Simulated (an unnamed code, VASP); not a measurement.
# Cross-check of HfO3 between VASP and the unnamed code

One calculation is typed for both programs; each brings its own data sets and cutoff. How far apart do they land? The cell is invented: As first built, before any earlier steps moved the atoms (in the runner's words): it takes the WO3 structure with some of its atoms replaced by other elements, volume scaled by an estimate. It may not be a known or stable phase. The cell is taken from a series of VASP runs on this material, whose earlier steps may have relaxed, scaled or displaced it; both programs get it as it stands.

Main program and level: unnamed code; plane waves, with VASP 6.6.1 beside it; single point at PBEsol.

## (1) Set-up

It takes space group Amm2 (No. 38, orthorhombic). Conventional cell: a = 4.083 Å, b = 5.772 Å, c = 5.778 Å, α = 90.00°, β = 90.00°, γ = 90.00°. Nearest to Hf lie 6 O at 2.04 Å. Nearest to O lie 2 Hf at 2.04 Å. O has 2 Hf at 2.04 Å nearest. As first built, before any earlier steps moved the atoms (in the runner's words): sites of the WO3 structure (space group 221) filled with other elements, volume scaled by an estimate. Farther neighbours and most contacts between anions are not listed.

## (2) the unnamed code: single point, PBEsol

The unnamed code runs on its default PAW (the set named soft_2) files.

With cell and atoms fixed, the geometry can't cause a difference; cores, projectors, grids and the points listed under the comparison can.

Contents of input.yaml:

```yaml
crystal:
  lattice:
    - [4.08310682, 0.0, 0.0]
    - [0.0, 2.88618694, 2.88881453]
    - [0.0, -2.88618694, 2.88881453]
  atoms:
    - { symbol: Hf, position: [0.0, 0.000804556, 0.000804556] }
    - { symbol: O, position: [0.0, 0.500756954, 0.999761064] }
    - { symbol: O, position: [0.0, 0.999761064, 0.500756954] }
    - { symbol: O, position: [0.5, 0.002181475, 0.002181475] }
hamiltonian:
  xc: pbesol
  pseudopotentials: { kind: paw }
kpoints:
  mp_grid: { grid: [7, 7, 7] }
scf:
  occupations: { method: tetrahedron }
output:
  forces: true
  stress: true
```

Command:

```sh
$ dft run input.yaml --threads 2 --pin off --max-ram 4608MiB --backend cpu --events-out ev --progress --plain --runs-dir out
```

Numbers of over 12 decimals in the logs are rounded to 6 here.

What it wrote:

```text
Warning: output.forces, output.stress, relax.cell or npt_langevin: where a Kohn–Sham band that disperses or a degenerate level is filled in part under the method tetrahedron, the forces or the stress that this run publishes need not agree with its energy (scf.occupations.method in the input reference, under Limitations); prefer a smearing scheme for the forces or the stress
Engine: dft, aarch64-unknown-linux-gnu
Pseudopotentials: kind: paw
Pseudopotential: Hf, paw, valence charge 26, recommended cutoff 420 eV (normal), Hf.paw
Pseudopotential: O, paw, valence charge 6, recommended cutoff 420 eV (normal), O.paw
Functional definition: PBEsol
  exchange = pbesol_x
  correlation = pbesol_c
Crystal: 4 atoms, lattice volume = 68.087 Å³
Basis set: ecut = 420 eV, 1357 PW (Γ), exchange–correlation on 60×60×60 points (8 copies of the dense FFT grid, shifted against one another)
Bands: 27, of which v1, the nominal top of the filled ones, is band 22 counted from 1 (21 counted from 0)
Symmetry: 4 space group operations
Space group: Amm2 (ITA 38), of the structure as read, at distance tolerance 4.1e-5 Å
k-points: 64 of 343 (time reversal used)
Non-local potential: Hf, projectors of the file, l = 0: 3, l = 1: 2, l = 2: 2, l = 3: 3
Non-local potential: O, projectors of the file, l = 0: 2, l = 1: 2, l = 2: 1
PAW form: soft (Blöchl's): semilocal exchange-correlation on the pseudo side does not see the compensation charge
PAW frozen core: Hf, regenerated for the run's functional, and the local potential with it (the file was generated under x = pbe(κ = 0.804, μ = 0.219515), c = pbe(β = 0.066725))
PAW frozen core: O, regenerated for the run's functional, and the local potential with it (the file was generated under x = pbe(κ = 0.804, μ = 0.219515), c = pbe(β = 0.066725))
PAW one-centre angular grid: Hf, 590 points (default); XC on 64 Gauss nodes
PAW one-centre angular grid: O, 110 points (default); XC on 64 Gauss nodes
Initial density: superposition of atomic densities (neutral atoms: chi_scale 0, normalization atom), corrected by the library's trained network
Initial wavefunctions: pseudopotential atomic-orbital guess
Functional: x = pbesol(κ = 0.804, μ = 0.123457), c = pbesol(β = 0.046)
SCF iter   1: F=—  HF=-17280.260046 eV  |F-HF|=—  |Δ(HF+E_count)|=         —  Δρ=1.37e-2  dr2=9.88e-2  ethr=1.77e-3  ⟨swp⟩=5.9  Hψ=6610  notcnv=0
preconditioner: auto → none  [metal: no gap  n_scr=18 (ndim 8)  ℏωp=29.2 eV  f_vac=0.283  sad-step TF]
SCF iter   2: F=—  HF=-17280.234188 eV  |F-HF|=—  |Δ(HF+E_count)|=   2.59e-2  Δρ=2.03e-3  dr2=2.34e-3  ethr=2.25e-4  ⟨swp⟩=2.1  Hψ=3003  notcnv=0  defer=13
SCF iter   3: F=—  HF=-17280.233968 eV  |F-HF|=—  |Δ(HF+E_count)|=   2.20e-4  Δρ=8.57e-4  dr2=2.15e-4  ethr=5.32e-6  ⟨swp⟩=2.6  Hψ=3311  notcnv=0  defer=13
SCF iter   4: F=—  HF=-17280.234208 eV  |F-HF|=—  |Δ(HF+E_count)|=   2.40e-4  Δρ=1.34e-3  dr2=1.55e-3  ethr=4.88e-7  ⟨swp⟩=2.7  Hψ=3475  notcnv=0  defer=13
SCF iter   5: F=—  HF=-17280.234560 eV  |F-HF|=—  |Δ(HF+E_count)|=   3.53e-4  Δρ=2.67e-3  dr2=6.38e-3  ethr=4.88e-7  ⟨swp⟩=2.8  Hψ=3264  notcnv=0  defer=13  recentre
SCF iter   6: F=—  HF=-17280.234100 eV  |F-HF|=—  |Δ(HF+E_count)|=   4.60e-4  Δρ=4.73e-5  dr2=7.93e-7  ethr=4.88e-7  ⟨swp⟩=2.6  Hψ=3215  notcnv=0  defer=13
SCF iter   7: F=—  HF=-17280.234106 eV  |F-HF|=—  |Δ(HF+E_count)|=   5.49e-6  Δρ=2.07e-5  dr2=1.13e-7  ethr=2.27e-10  ⟨swp⟩=5.4  Hψ=7565  notcnv=0
SCF iter   8: F=-17280.234107 eV  HF=-17280.234107 eV  |F-HF|=1.15e-8  |Δ(HF+E_count)|=   1.52e-6  Δρ=7.70e-6  dr2=2.02e-8  ethr=2.27e-10  ⟨swp⟩=4.0  Hψ=6136  notcnv=0
SCF 1 converged in 8 iterations: F = -17280.234107 eV  dr2 = 2.02e-8
  greatest PAW one-centre occupation: 0.999 electrons in one spin orbital (limit 2), on the Hf atom at site 0 (counted from 0), in its partial waves of l = 0
SCF converged after 8 iterations
Stability not checked: this state was not tested for a lower state beside it, because cold or Methfessel-Paxton smearing, or corrected tetrahedra, fill the levels in a way that the test cannot read (fill_not_monotonic; see scf.lower_state_search)
Free energy (F): -17280.234107 eV
Harris-Foulkes:  -17280.234107 eV  (|F-HF|=1.15e-8)
Internal energy: -17280.231392 eV  (E = F + TS)
E sigma→0 (E₀):  -17280.234107 eV
Entropy (-TS):   -0.002715 eV (-0.679 meV/atom)
Fermi energy:    3.920071 eV
--- Per-component energies (eV) ---
  E_band       = -353.679946
  E_kinetic    = 935.614892
  E_local      = -9127.378624  (includes V_loc(G=0)·N_el)
  E_nonlocal   = -1089.955872
  E_hartree    = 4076.596804
  E_xc         = -510.783867
  E_vxc        = -538.948928  (∫ρ·V_xc dr)
  E_paw        = -7263.372925  (= ΣΔE_a)
  E_vpaw       = 1313.777319  (= ΣTr[D̂ρ^β])
  E_aug_tail   = 0.007175  (compensation charges beyond the density's cutoff)
  E_ewald      = -4302.315931
  E_core_change = 1.356955  (= ΣΔE_core)
  E_smearing   = -0.002715  (= −TS)
  E_closure    = -0.000000  (closes the sum)
  Σ components = -17280.234107   (vs F -17280.234107, Δ=0.00e0)
--- Forces (eV/Å), atoms counted from 1 ---
  atom   1  Hf     0.00000000     0.00000000    -0.00351700
  atom   2  O      0.00000000     0.00114404     0.00582435
  atom   3  O      0.00000000    -0.00114404     0.00582435
  atom   4  O      0.00000000     0.00000000    -0.00814919
  max |Σ_I F_I| component: 1.75e-5 eV/Å
--- Stress (GPa, compression-positive) ---
        1.099787       0.000000       0.000000
        0.000000       1.066069       0.000000
        0.000000       0.000000       1.073530
  P = ⅓ Tr σ = 1.0798 GPa (10.798 kbar)
--- Band table (eV; the first three rows and the last of 64) ---
  k-point 0: bands = [... 18 lower, 3.6497, 3.6512, 4.0382, 4.0393, 4.0402, 9.3937, 9.3939, 9.3941, ... 1 higher]
  k-point 1: bands = [... 18 lower, 3.5106, 3.5455, 3.6131, 3.9922, 3.9924, 9.4095, 9.7792, 9.7793, ... 1 higher]
  k-point 2: bands = [... 18 lower, 3.1858, 3.1861, 3.5309, 3.9573, 3.9575, 9.4452, 10.6278, 10.6280, ... 1 higher]
  k-point 63: bands = [... 18 lower, 1.1645, 1.1692, 4.3582, 4.3591, 4.3824, 12.7487, 12.7999, 12.8067, ... 1 higher]
```

Run time: 12 s. Hardware: 2 threads of Arm Neoverse N1, shared host; peak memory 0.41 GiB.

Reading the cycles: dr2 is the Hartree energy of the density residual (eV), the measure of convergence; HF is the Harris–Foulkes estimate of the energy, which meets the free energy F at convergence.

The run ends at a pressure of 1.08 GPa, with forces up to 0.0081 eV/Å.

## (3) VASP: single point, PBEsol

The same cell, functional, mesh and smearing now go to VASP, with its own data sets and cutoff.

Lines of VASP's logs that name or quote its potential files are left out.

Contents of INCAR:

```
SYSTEM = HfO3
PREC = Accurate
ENCUT = 520
EDIFF = 1E-06
NELM = 100
ISMEAR = -5
SIGMA = 0.05
LREAL = .FALSE.
ALGO = Normal
GGA = PS
NBANDS = 28
LORBIT = 11
LWAVE = .FALSE.
LCHARG = .FALSE.
KPAR = 2
NEDOS = 2001
```

Contents of POSCAR:

```
HfO3
1.0
    4.0831068200      0.0000000000      0.0000000000
    0.0000000000      2.8861869400      2.8888145300
    0.0000000000     -2.8861869400      2.8888145300
Hf O
1 3
Direct
    0.0000000000      0.0008045560      0.0008045560
    0.0000000000      0.5007569540      0.9997610640
    0.0000000000      0.9997610640      0.5007569540
    0.5000000000      0.0021814750      0.0021814750
```

Contents of KPOINTS:

```
Automatic mesh
0
Gamma
7 7 7
0 0 0
```

The projector-augmented-wave data sets are Hf_pv and O (PBE family, release 64).

Command:

```sh
$ mpirun -np 2 vasp_std
```

What it wrote:

```text
[banner, memory and clock lines left out]
running    2 mpi-ranks, on    1 nodes
 distrk:  each k-point on    1 cores,    2 groups
 distr:  one band on    1 cores,    1 groups

 POSCAR found type information on POSCAR HfO
 POSCAR found :  2 types and       4 ions
|                                                                             |
|               ----> ADVICE to this user running VASP <----                  |
|                                                                             |
|     You enforced a specific xc type in the INCAR file but a different       |
|     [... a line on the potential file left out ...]
|     I HOPE YOU KNOW WHAT YOU ARE DOING!                                     |
|                                                                             |

 LDA part: xc-table for (Slater+PW92), standard interpolation
 POSCAR, INCAR and KPOINTS ok, starting setup
 FFT: planning ... GRIDC
 FFT: planning ... GRID_SOFT
 FFT: planning ... GRID
 WAVECAR not read
 entering main loop
       N       E                     dE             d eps       ncg     rms          rms(c)
DAV:   1     0.140806637641E+03    0.14081E+03   -0.14299E+04  3584   0.925E+02
DAV:   2    -0.282017634745E+02   -0.16901E+03   -0.16252E+03  4504   0.251E+02
DAV:   3    -0.367398491747E+02   -0.85381E+01   -0.83455E+01  4372   0.484E+01
DAV:   4    -0.368104890715E+02   -0.70640E-01   -0.70594E-01  4264   0.500E+00
DAV:   5    -0.368113076155E+02   -0.81854E-03   -0.81802E-03  4460   0.506E-01    0.692E+01
DAV:   6    -0.338323671980E+02    0.29789E+01   -0.62461E+00  3908   0.164E+01    0.509E+01
DAV:   7    -0.337549699393E+02    0.77397E-01   -0.60119E-01  4136   0.441E+00    0.160E+01
DAV:   8    -0.337737323761E+02   -0.18762E-01   -0.96729E-02  4088   0.125E+00    0.241E+00
DAV:   9    -0.337811530022E+02   -0.74206E-02   -0.35996E-01  4580   0.149E+00    0.166E+00
DAV:  10    -0.337595286431E+02    0.21624E-01   -0.93707E-02  4020   0.954E-01    0.147E+00
DAV:  11    -0.337608489006E+02   -0.13203E-02   -0.31738E-03  3784   0.313E-01    0.415E-01
DAV:  12    -0.337609758318E+02   -0.12693E-03   -0.86406E-05  4192   0.465E-02    0.299E-01
DAV:  13    -0.337613476881E+02   -0.37186E-03   -0.93914E-04  3728   0.645E-02    0.164E-01
DAV:  14    -0.337613143917E+02    0.33296E-04   -0.28585E-05  4352   0.198E-02    0.122E-01
[...]
DAV:  20    -0.337613413432E+02   -0.21605E-04   -0.43368E-04  3956   0.231E-02    0.110E-01
DAV:  21    -0.337613149037E+02    0.26440E-04   -0.80082E-06  3740   0.167E-02    0.657E-02
DAV:  22    -0.337613131838E+02    0.17198E-05   -0.54955E-06  2184   0.479E-03    0.426E-02
DAV:  23    -0.337613150781E+02   -0.18943E-05   -0.19429E-05  2000   0.286E-03    0.779E-02
DAV:  24    -0.337613149478E+02    0.13027E-06   -0.37169E-05  2668   0.772E-03    0.644E-02
DAV:  25    -0.337613148918E+02    0.55987E-07   -0.15224E-05  2660   0.683E-03    0.742E-02
DAV:  26    -0.337613154986E+02   -0.60680E-06   -0.48630E-05  2652   0.685E-03    0.661E-02
DAV:  27    -0.337613147614E+02    0.73725E-06   -0.75471E-06  2664   0.662E-03
   1 F= -.33761315E+02 E0= -.33761315E+02  d E =0.000000E+00
|                                                                             |
|           W    W    AA    RRRRR   N    N  II  N    N   GGGG   !!!           |
|           W    W   A  A   R    R  NN   N  II  NN   N  G    G  !!!           |
|           W    W  A    A  R    R  N N  N  II  N N  N  G       !!!           |
|           W WW W  AAAAAA  RRRRR   N  N N  II  N  N N  G  GGG   !            |
|           WW  WW  A    A  R   R   N   NN  II  N   NN  G    G                |
|           W    W  A    A  R    R  N    N  II  N    N   GGGG   !!!           |
|                                                                             |
|     Tetrahedron method does not include variations of the Fermi             |
|     occupations, so forces and stress will be inaccurate. We suggest        |
|     using a different smearing scheme ISMEAR = 1 or 2 for metals in         |
|     relaxations.                                                            |
|                                                                             |
```

From OUTCAR (step 3):

```text
ion  position               nearest neighbor table
   1  0.000  0.001  0.001-   4 2.04   4 2.04   2 2.04   3 2.04   2 2.04   3 2.04
   2  0.000  0.501  1.000-   1 2.04   1 2.04
   3  0.000  1.000  0.501-   1 2.04   1 2.04
   4  0.500  0.002  0.002-   1 2.04   1 2.04

  LATTYP: Found a base centered orthorhombic cell.
 ALAT       =     5.7723738800
 B/A-ratio  =     1.0009104019
 C/A-ratio  =     0.7073531453

 Subroutine GETGRP returns: Found  4 space group operations
 (whereof  4 operations were pure point group operations)

The static configuration has the point symmetry C_2v.

 Found     64 irreducible k-points:

   k-points           NKPTS =     64   k-points in BZ     NKDIM =     64   number of bands    NBANDS=     28

   dimension x,y,z NGX =    30 NGY =   30 NGZ =   30
   dimension x,y,z NGXF=    60 NGYF=   60 NGZF=   60

   ENCUT  =  520.0 eV  38.22 Ry    6.18 a.u.   7.59  7.59  7.59*2*pi/ulx,y,z

   NELECT =      28.0000    total number of electrons

 k-points in reciprocal lattice and weights: Automatic mesh
   0.00000000  0.00000000  0.00000000       0.003
   0.14285714  0.00000000  0.00000000       0.006
   0.28571429  0.00000000  0.00000000       0.006
   0.42857143  0.00000000  0.00000000       0.006
   0.00000000  0.14285714  0.00000000       0.012
   0.14285714  0.14285714  0.00000000       0.023
   0.28571429  0.14285714  0.00000000       0.023
   0.42857143  0.14285714  0.00000000       0.023
   0.00000000  0.28571429  0.00000000       0.012
[...]
0.28571429 -0.42857143  0.42857143       0.012
   0.42857143 -0.42857143  0.42857143       0.012

 average (electrostatic) potential at core
       1 -41.1214       2 -75.4846       3 -75.4846       4 -75.4847

 E-fermi :  -2.0646

 k-point     1 :       0.0000    0.0000    0.0000
  band No.  band energies     occupation
    ...
     10      -2.3352      2.00000
     11      -2.3330      2.00000
     12      -2.3313      2.00000
     13      -1.9908      1.88120
     14      -1.9907      0.57876
     15      -1.9904     -0.05357
     16       3.4332      0.00000
     17       3.4332      0.00000
     18       3.4332      0.00000
     19       4.9481      0.00000
    ...

 k-point     2 :       0.1429    0.0000    0.0000
  band No.  band energies     occupation
    ...
     11      -2.4669      2.00000
     12      -2.4656      2.00000
     13      -2.3703      2.00442
     14      -2.0342      1.51309
     15      -2.0334      1.00983
     16       3.4489      0.00000
     17       3.8181      0.00000
     18       3.8183      0.00000
     19       5.2457      0.00000
     20       7.7213      0.00000
    ...

 k-point     3 :       0.2857    0.0000    0.0000
  band No.  band energies     occupation
    ...
     11      -2.7849      2.00000
     12      -2.7807      2.00000
     13      -2.4534      2.00000
     14      -2.0643      1.95191
     15      -2.0629      1.90023
     16       3.4847      0.00000
     17       4.6691      0.00000
     18       4.6696      0.00000
     19       5.9892      0.00000
     20       7.7544      0.00000
    ...

  Total       -0.0238193     -0.0103852      0.0285637      0.0000000      0.0000000      0.0000000
  in kB       -0.5604994     -0.2443760      0.6721414      0.0000000      0.0000000      0.0000000
  external PRESSURE =      -0.0442447 kB  Pullay stress =       0.0000000 kB

  energy-cutoff  :      520.00
  volume of cell :       68.09
      direct lattice vectors                 reciprocal lattice vectors
     4.083106820  0.000000000  0.000000000     0.244911545  0.000000000  0.000000000
     0.000000000  2.886186940  2.888814530     0.000000000  0.173238952  0.173081378
     0.000000000 -2.886186940  2.888814530     0.000000000 -0.173238952  0.173081378

 POSITION                                       TOTAL-FORCE (eV/Angst)
 -----------------------------------------------------------------------------------
      0.00000      0.00000      0.00465         0.000000      0.000000     -0.003207
      0.00000     -1.44022      4.33472         0.000000      0.001015      0.006202
      0.00000      1.44022      4.33472         0.000000     -0.001015      0.006202
      2.04155      0.00000      0.01260         0.000000      0.000000     -0.009198
 -----------------------------------------------------------------------------------
    total drift:                                0.000000     -0.000001      0.000338

  FREE ENERGIE OF THE ION-ELECTRON SYSTEM (eV)
  ---------------------------------------------------
  free  energy   TOTEN  =       -33.7613147614 eV

  energy  without entropy=      -33.7613147614  energy(sigma->0) =      -33.76131476

 total charge
# of ion       s       p       d       tot
------------------------------------------
    1        0.347   6.777   1.568   8.692
    2        1.584   3.330   0.000   4.913
    3        1.584   3.330   0.000   4.913
    4        1.584   3.330   0.000   4.914
--------------------------------------------------
tot          5.098  16.767   1.568  23.432

[... 3 further parts left out ...]
```

The DOS at the Fermi level is high for the number of transition-metal atoms. It is one value on this mesh and may be a narrow spike; if it stands, a magnetic instability is possible, which a run without spin can't show. Harder data sets than Hf_pv exist (the GW ones), and pressures, volumes and forces can shift noticeably with them. With tetrahedra the forces and stress of a metal are not exact derivatives of the energy.

## (4) Differences

Known differences besides the potentials themselves: the data sets hold 44 valence electrons in the unnamed code (default PAW (the set named soft_2) files) and 28 in VASP; the cutoff is 420 eV in the unnamed code and 520 eV in VASP; the unnamed code makes its cores anew for this functional, VASP keeps those of its PBE data sets; VASP leaves aspherical gradient terms in its spheres out (LASPH is not set), the unnamed code keeps them. Total energies have different zeros and are not compared.

Compared:

| quantity | unnamed code | VASP | difference |
| --- | --- | --- | --- |
| pressure (GPa) | 1.08 | 0.00 | +1.08 |
| pressure without the unnamed code's Pulay correction (GPa) | 0.49 | 0.00 | +0.49 |

VASP's last cycles still show a density residual of 7e-03, so its state may not be settled. The unnamed code's pressure holds a Pulay correction of 0.59 GPa; VASP's holds none.

## (5) Further runs

Further runs change the set-up of one program: the unnamed code's method, potentials or start, or VASP's data sets, cutoff or form of LDA. The table gives the unnamed code less VASP for each quantity, since a change that brings one quantity closer may part another.

| run | r.m.s. force difference (meV/Å) | pressure (GPa) |
| --- | --- | --- |
| as above | 0.36 | 1.1 |
| unnamed code's larger PAW set (cutoff 900 eV) | 0.41 | 1.2 |
| norm-conserving potentials (cutoff 1143 eV) | 0.22 | 0.017 |

Wall times of the further runs, in the table's order: the unnamed code 47 s and the unnamed code 35 s, on 2 threads of Arm Neoverse N1, shared host.

## (6) Results

| Quantity | Value |
| --- | --- |
| difference in pressure (single point, PBEsol) | 1.1 GPa |

In words: The difference in pressure is 1.1 GPa (single point, PBEsol), beyond the 1 GPa picked in this series as the mark of a large difference. Single point, PBEsol, norm-conserving potentials (cutoff 1143 eV): r.m.s. force difference goes from 0.36 to 0.22 meV/Å; the difference in pressure goes from 1.1 to 0.017 GPa. Such differences can come from data sets, numerical settings and the points named under the comparisons, not from the functional's error against experiment.

[Lines on the potential files, build, host, timing and source positions are cut from VASP's logs without a mark.]

[Logs are printed without paths, hosts, clocks, repeated set-up lines and the standing remarks that a program may print on its own settings, such as how far it seeks lower states.]

[Hosts, paths, dates, database ids (printed as entryN), source tags and the programs' standing remarks are cut or masked in the printed files.]
